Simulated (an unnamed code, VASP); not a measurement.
# B2O3 in two plane-wave programs

One calculation is typed for both programs; each brings its own data sets. How far apart do they land? The structure shown comes from an earlier run, which isn't shown and may have moved the atoms alone.

Calculated with the unnamed code; plane waves, with VASP 6.6.1 beside it; LDA.

**1. Set-up**

Symmetry: Cmc2_1, No. 36, orthorhombic system. The conventional cell has a = 7.768 Å, b = 4.577 Å, c = 4.098 Å, α = 90.00°, β = 90.00°, γ = 90.00°. Nearest to B lie 4 O at 1.37 to 1.50 Å. O has 2 B at 1.37 Å nearest. Nearest to O lie 3 B at 1.49 to 1.50 Å. Farther neighbours and most contacts between anions are not listed.

**2. The unnamed code: elastic constants, LDA**

The unnamed code runs on its default PAW (the set named soft_2) files.

Elastic constants are differences of stresses under small strains, so they test the stress and the mesh.

The input, input.yaml:

```yaml
crystal:
  lattice:
    - [3.8841159428, -2.2886882425, 0.0]
    - [3.8841159428, 2.2886882425, 0.0]
    - [0.0, 0.0, 4.0975429485]
  atoms:
    - { symbol: B, position: [0.3246702008, 0.0057255353, 0.4323249202] }
    - { symbol: B, position: [0.6753297992, 0.9942744647, 0.9323249202] }
    - { symbol: B, position: [0.0057255353, 0.3246702008, 0.9323249202] }
    - { symbol: B, position: [0.9942744647, 0.6753297992, 0.4323249202] }
    - { symbol: O, position: [0.2460675478, 0.7539324522, 0.5007594738] }
    - { symbol: O, position: [0.7539324522, 0.2460675478, 1.0007594738] }
    - { symbol: O, position: [0.660607301, 0.9214828713, 0.5809943479] }
    - { symbol: O, position: [0.339392699, 0.0785171287, 0.0809943479] }
    - { symbol: O, position: [0.9214828713, 0.660607301, 0.0809943479] }
    - { symbol: O, position: [0.0785171287, 0.339392699, 0.5809943479] }
kpoints:
  mp_grid: { grid: [6, 6, 6] }
hamiltonian:
  xc: lda
scf:
  occupations: { method: gaussian, width: 0.02 }
output:
  forces: true
  stress: true
  eigenvalues: true
elastic:
  mode: relaxed_ion
  stencil: two_point
```

The run is started by

```console
$ dft run input.yaml --threads 8 --pin off --max-ram 16384MiB --backend cpu --events-out ev --progress --plain --runs-dir out
```

Numbers of over 12 decimals in the logs are rounded to 6 here.

Output:

```text
Engine: dft, aarch64-unknown-linux-gnu
Pseudopotentials: kind: paw
Pseudopotential: B, paw, valence charge 3, recommended cutoff 420 eV (normal), B.paw
Pseudopotential: O, paw, valence charge 6, recommended cutoff 420 eV (normal), O.paw
Functional definition: SPW92
  exchange = slater_x
  correlation = pw_c
Crystal: 10 atoms, lattice volume = 72.850 Å³
Basis set: ecut = 420 eV, 1427 PW (Γ)
Bands: 34, of which v1, the nominal top of the filled ones, is band 24 counted from 1 (23 counted from 0)
Symmetry: 4 space group operations
Space group: Cmc21 (ITA 36), of the structure as read, at distance tolerance 4.2e-5 Å
k-points: 52 of 216 (time reversal used)
Non-local potential: B, projectors of the file, l = 0: 2, l = 1: 2, l = 2: 1
Non-local potential: O, projectors of the file, l = 0: 2, l = 1: 2, l = 2: 1
PAW form: soft (Blöchl's): semilocal exchange-correlation on the pseudo side does not see the compensation charge
PAW frozen core: B, regenerated for the run's functional, and the local potential with it (the file was generated under x = pbe(κ = 0.804, μ = 0.219515), c = pbe(β = 0.066725))
PAW frozen core: O, regenerated for the run's functional, and the local potential with it (the file was generated under x = pbe(κ = 0.804, μ = 0.219515), c = pbe(β = 0.066725))
PAW one-centre angular grid: B, 110 points (default); XC on 64 Gauss nodes
PAW one-centre angular grid: O, 110 points (default); XC on 64 Gauss nodes
Initial density: superposition of atomic densities (neutral atoms: chi_scale 0, normalization atom), corrected by the library's trained network
Initial wavefunctions: pseudopotential atomic-orbital guess
Functional: x = slater, c = lda
SCF iter   1: F=—  HF=-3940.561518 eV  |F-HF|=—  |Δ(HF+E_count)|=         —  Δρ=1.08e-2  dr2=6.38e-2  ethr=1.77e-3  ⟨swp⟩=6.1  Hψ=8043  notcnv=0  defer=1
preconditioner: auto → Resta (q_TF=auto, 2.545 Å⁻¹)  ε∞=3.4  [insulator: Δε(μ)=8.513 eV  Ē_g=19.475 eV  σ=0.020 eV  W_gap=1.00  n_scr=20 (ndim 8)  ℏωp=30.1 eV  f_vac=0.034  D(μ)=0.00/eV (n_scr^D=0)  ε∞_Penn≈3.4]
SCF iter   2: F=—  HF=-3940.543715 eV  |F-HF|=—  |Δ(HF+E_count)|=   1.78e-2  Δρ=3.26e-3  dr2=4.19e-3  ethr=1.33e-4  ⟨swp⟩=2.7  Hψ=3618  notcnv=0  defer=181
SCF iter   3: F=—  HF=-3940.542657 eV  |F-HF|=—  |Δ(HF+E_count)|=   1.06e-3  Δρ=1.43e-3  dr2=9.59e-4  ethr=8.73e-6  ⟨swp⟩=1.1  Hψ=1700  notcnv=0  defer=181
SCF iter   4: F=—  HF=-3940.542362 eV  |F-HF|=—  |Δ(HF+E_count)|=   2.95e-4  Δρ=1.81e-4  dr2=2.18e-5  ethr=2.00e-6  ⟨swp⟩=2.3  Hψ=2826  notcnv=0  defer=181
SCF iter   5: F=—  HF=-3940.542363 eV  |F-HF|=—  |Δ(HF+E_count)|=   1.51e-6  Δρ=1.33e-4  dr2=9.60e-6  ethr=4.54e-8  ⟨swp⟩=2.0  Hψ=2639  notcnv=0  defer=181
SCF iter   6: F=—  HF=-3940.542362 eV  |F-HF|=—  |Δ(HF+E_count)|=   1.39e-6  Δρ=2.13e-5  dr2=1.83e-7  ethr=2.00e-8  ⟨swp⟩=2.0  Hψ=2623  notcnv=0  defer=181
SCF iter   7: F=—  HF=-3940.542364 eV  |F-HF|=—  |Δ(HF+E_count)|=   2.00e-6  Δρ=4.69e-6  dr2=1.66e-8  ethr=3.80e-10  ⟨swp⟩=2.3  Hψ=2552  notcnv=0  defer=181
SCF iter   8: F=—  HF=-3940.542364 eV  |F-HF|=—  |Δ(HF+E_count)|=   3.10e-9  Δρ=9.60e-7  dr2=6.79e-10  ethr=3.46e-11  ⟨swp⟩=2.5  Hψ=2684  notcnv=0  defer=181
SCF iter   9: F=—  HF=-3940.542364 eV  |F-HF|=—  |Δ(HF+E_count)|=  2.45e-10  Δρ=1.24e-7  dr2=8.26e-12  ethr=1.41e-12  ⟨swp⟩=2.6  Hψ=2616  notcnv=0  defer=181
SCF iter  10: F=—  HF=-3940.542364 eV  |F-HF|=—  |Δ(HF+E_count)|=  5.46e-12  Δρ=2.54e-8  dr2=3.22e-13  ethr=1.72e-14 (applied; sched 1.00e-12)  ⟨swp⟩=2.5  Hψ=2639  notcnv=0  defer=181
SCF iter  11: F=—  HF=-3940.542364 eV  |F-HF|=—  |Δ(HF+E_count)|=  4.55e-13  Δρ=1.56e-8  dr2=1.07e-13  ethr=1.00e-12  ⟨swp⟩=10.1  Hψ=7296  notcnv=0
SCF iter  12: F=-3940.542364 eV  HF=-3940.542364 eV  |F-HF|=9.09e-13  |Δ(HF+E_count)|=  4.55e-13  Δρ=1.57e-9  dr2=1.24e-15  ethr=1.00e-12  ⟨swp⟩=4.0  Hψ=5378  notcnv=0
SCF 1 converged in 12 iterations: F = -3940.542364 eV  dr2 = 1.24e-15
  greatest PAW one-centre occupation: 0.858 electrons in one spin orbital (limit 2), on the O atom at site 5 (counted from 0), in its partial waves of l = 0
relax step   1: F+E_penalty+E_count = -3940.54236369 eV  Δ(F+E_penalty+E_count) = +0.000e0 eV  max|allowed force component| = 1.024e-3 eV/Å  Δτ_max = 0.0000 Å  (12 SCF iters, accepted)
Initial density: handed on by an earlier stage of this run
Initial wavefunctions: pseudopotential atomic-orbital guess (no wavefunctions were taken with the density)
iter 1 solved again at ethr=8.95e-8 eV; its pass at ethr=3.10e-3 eV (dr2=4.30e-5 eV) is discarded
SCF iter   1: F=—  HF=-3940.542369 eV  |F-HF|=—  |Δ(HF+E_count)|=         —  Δρ=1.19e-4  dr2=6.49e-6  ethr=8.95e-8  ⟨swp⟩=3.2  Hψ=13296  notcnv=0
preconditioner: auto → Resta (q_TF=auto, 2.545 Å⁻¹)  ε∞=3.4  [insulator: Δε(μ)=8.589 eV  Ē_g=19.542 eV  σ=0.020 eV  W_gap=1.00  n_scr=20 (ndim 8)  ℏωp=30.1 eV  f_vac=0.031  D(μ)=0.00/eV (n_scr^D=0)  ε∞_Penn≈3.4]
[...]
SCF iter   5: F=—  HF=-3940.542358 eV  |F-HF|=—  |Δ(HF+E_count)|=  9.09e-13  Δρ=2.33e-8  dr2=2.70e-13  ethr=3.28e-15 (applied; sched 1.00e-12)  ⟨swp⟩=2.8  Hψ=4171  notcnv=0  defer=279
SCF iter   6: F=-3940.542358 eV  HF=-3940.542358 eV  |F-HF|=1.36e-12  |Δ(HF+E_count)|=  9.09e-13  Δρ=6.59e-9  dr2=2.76e-14  ethr=1.00e-12  ⟨swp⟩=4.2  Hψ=8353  notcnv=0
[...]
atom   2  B      0.00003207     0.00000345     0.00001085
  atom   3  B     -0.00003207     0.00000345     0.00001085
  atom   4  B      0.00003207    -0.00000345     0.00001085
  atom   5  O      0.00000000     0.00000950    -0.00000710
  atom   6  O     -0.00000000    -0.00000950    -0.00000710
  atom   7  O     -0.00001668     0.00000291    -0.00000705
  atom   8  O      0.00001668    -0.00000291    -0.00000705
  atom   9  O     -0.00001668    -0.00000291    -0.00000705
  atom  10  O      0.00001668     0.00000291    -0.00000705
  max |Σ_I F_I| component: 1.02e-6 eV/Å
--- Stress (GPa, compression-positive) ---
       -0.034105       0.000000       0.000000
        0.000000      -0.037633       0.000000
        0.000000       0.000000      -0.025744
  P = ⅓ Tr σ = -0.0325 GPa (-0.325 kbar)
--- Band table (eV; the first three rows and the last of 52) ---
  k-point 0: bands = [... 20 lower, 4.4577, 5.2729, 5.5944, 5.6610, 14.5317, 14.9619, 15.4800, 16.4836, ... 6 higher]
  k-point 1: bands = [... 20 lower, 4.8280, 4.9307, 5.6481, 5.7180, 14.9893, 15.2159, 15.7054, 16.3075, ... 6 higher]
  k-point 2: bands = [... 20 lower, 4.8869, 5.1719, 5.7010, 5.8977, 15.4217, 15.4476, 15.8560, 16.0071, ... 6 higher]
  k-point 51: bands = [... 20 lower, 4.5879, 4.5879, 5.3802, 5.3802, 15.3331, 15.3331, 15.5579, 15.5579, ... 6 higher]
--- Elastic constants: 6 strain directions × 2 members + reference (group order 4) ---
  dense FFT box of the reference and of every strained cell: 32×32×30
  strains applied: 11, 22, 33, 23, 13, 12; error gains: componentwise 1.00 (the most a stress slope's error grows in a printed constant), spectral 1.00 (1 for all six strains in a standard setting)
  reference relaxed by the batch: 5 steps; max|allowed force component| 1.02e-3 eV/Å at the deck's positions, 3.21e-5 at the last accepted step, 3.21e-5 by the solve of record
  largest displacement 1.1e-4 Å; the constants are those of the deck's cell at these positions:
  atoms:
    - { symbol: B, position: [0.324660, 0.00572768, 0.432331] }
    - { symbol: B, position: [0.675340, 0.994272, 0.932331] }
    - { symbol: B, position: [0.00572768, 0.324660, 0.932331] }
    - { symbol: B, position: [0.994272, 0.675340, 0.432331] }
    - { symbol: O, position: [0.246089, 0.753911, 0.500770] }
    - { symbol: O, position: [0.753911, 0.246089, 1.000770] }
    - { symbol: O, position: [0.660603, 0.921507, 0.580983] }
    - { symbol: O, position: [0.339397, 0.078493, 0.080983] }
    - { symbol: O, position: [0.921507, 0.660603, 0.080983] }
    - { symbol: O, position: [0.078493, 0.339397, 0.580983] }
  C = ∂σ_k/∂η_j (tension-positive GPa; Voigt order 11 22 33 23 13 12):
       474.559     36.845     45.348      0.000     -0.000      0.000
        37.146    317.125     35.454     -0.000     -0.000     -0.000
        45.369     35.290    511.887     -0.000     -0.000      0.000
        -0.000      0.000     -0.000    188.085     -0.000     -0.000
         0.000      0.000      0.000     -0.000    129.365      0.000
        -0.000      0.000      0.000      0.000     -0.000    142.218
  reference stress σ⁰ (GPa):      0.034      0.038      0.026     -0.000     -0.000     -0.000
  C* (energy form; C + prestress term) asymmetry max|C*_kj − C*_jk| = 3.041e-1 GPa — a small one proves nothing (zero by symmetry where the batch's group is 432, −43m or m−3m); a large one is finite-difference/SCF noise where every solve meets its electron count
  moduli (Voigt/Reuss/Hill, GPa): K = 171.00/163.48/167.24   G = 170.99/163.11/167.05   E = 375.97   ν = 0.125
  mechanically stable: yes (min eigenvalue of sym C = 129.36 GPa)
  strain η (Voigt 11):  stress-route row diagonal C_11 = 474.56 GPa, energy-path curvature d²(F+E_count+ΔE)/dδ²/Ω₀ = 473.29 GPa
         δ    σ_11 (GPa)             F (eV)   n_scf  n_hpsi   n_pw
    -2.000e-3      -0.9138       -3940.5420410       2   13924   1438   relax 5 steps, max|allowed force component| 3.64e-5 eV/Å
     2.000e-3       0.9844       -3940.5421131       2   14033   1450   relax 5 steps, max|allowed force component| 1.17e-5 eV/Å
  strain η (Voigt 22):  stress-route row diagonal C_22 = 317.13 GPa, energy-path curvature d²(F+E_count+ΔE)/dδ²/Ω₀ = 316.76 GPa
         δ    σ_22 (GPa)             F (eV)   n_scf  n_hpsi   n_pw
    -2.000e-3      -0.5982       -3940.5420935       2   13981   1438   relax 6 steps, max|allowed force component| 6.23e-6 eV/Å
     2.000e-3       0.6703       -3940.5421775       2   13981   1450   relax 5 steps, max|allowed force component| 1.12e-5 eV/Å
  strain η (Voigt 33):  stress-route row diagonal C_33 = 511.89 GPa, energy-path curvature d²(F+E_count+ΔE)/dδ²/Ω₀ = 509.63 GPa
         δ    σ_33 (GPa)             F (eV)   n_scf  n_hpsi   n_pw
    -2.000e-3      -1.0042       -3940.5419013       2   14002   1438   relax 6 steps, max|allowed force component| 1.25e-5 eV/Å
     2.000e-3       1.0434       -3940.5419805       2   13987   1442   relax 5 steps, max|allowed force component| 3.97e-5 eV/Å
  strain η (Voigt 23):  stress-route row diagonal C_44 = 188.09 GPa, energy-path curvature d²(F+E_count+ΔE)/dδ²/Ω₀ = 188.50 GPa
         δ    σ_23 (GPa)             F (eV)   n_scf  n_hpsi   n_pw
    -2.000e-3      -0.3762       -3940.5422890       2   18024   1440   relax 5 steps, max|allowed force component| 1.49e-5 eV/Å
     2.000e-3       0.3762       -3940.5422890       2   18089   1440   relax 5 steps, max|allowed force component| 3.17e-5 eV/Å
  strain η (Voigt 13):  stress-route row diagonal C_55 = 129.36 GPa, energy-path curvature d²(F+E_count+ΔE)/dδ²/Ω₀ = 129.48 GPa
         δ    σ_13 (GPa)             F (eV)   n_scf  n_hpsi   n_pw
    -2.000e-3      -0.2587       -3940.5423417       2   18079   1440   relax 6 steps, max|allowed force component| 2.55e-5 eV/Å
     2.000e-3       0.2587       -3940.5423417       2   18002   1440   relax 6 steps, max|allowed force component| 3.99e-5 eV/Å
  strain η (Voigt 12):  stress-route row diagonal C_66 = 142.22 GPa, energy-path curvature d²(F+E_count+ΔE)/dδ²/Ω₀ = 141.77 GPa
         δ    σ_12 (GPa)             F (eV)   n_scf  n_hpsi   n_pw
    -2.000e-3      -0.2844       -3940.5423583       2   21559   1442   relax 5 steps, max|allowed force component| 2.34e-5 eV/Å
     2.000e-3       0.2844       -3940.5423583       2   21578   1442   relax 6 steps, max|allowed force component| 1.42e-5 eV/Å
[key lines of the parts left out:]
SCF converged after 10 iterations
Free energy (F): -3940.542364 eV
Fermi energy:    10.236944 eV
```

Wall time 1.8 min (8 threads of Arm Neoverse V2, shared host); peak memory 0.51 GiB.

Reading the cycles: dr2 is the Hartree energy of the density residual (eV), the measure of convergence; HF is the Harris–Foulkes estimate of the energy, which meets the free energy F at convergence.

[end of part 1 of 2]

[Lines on the potential files, build, host, timing and source positions are cut from VASP's logs without a mark.]

[Logs are printed without paths, hosts, clocks, repeated set-up lines and the standing remarks that a program may print on its own settings, such as how far it seeks lower states.]

[Hosts, paths, dates, database ids (printed as entryN), source tags and the programs' standing remarks are cut or masked in the printed files.]

[VASP runs that did not converge can be left out without a line of their own.]
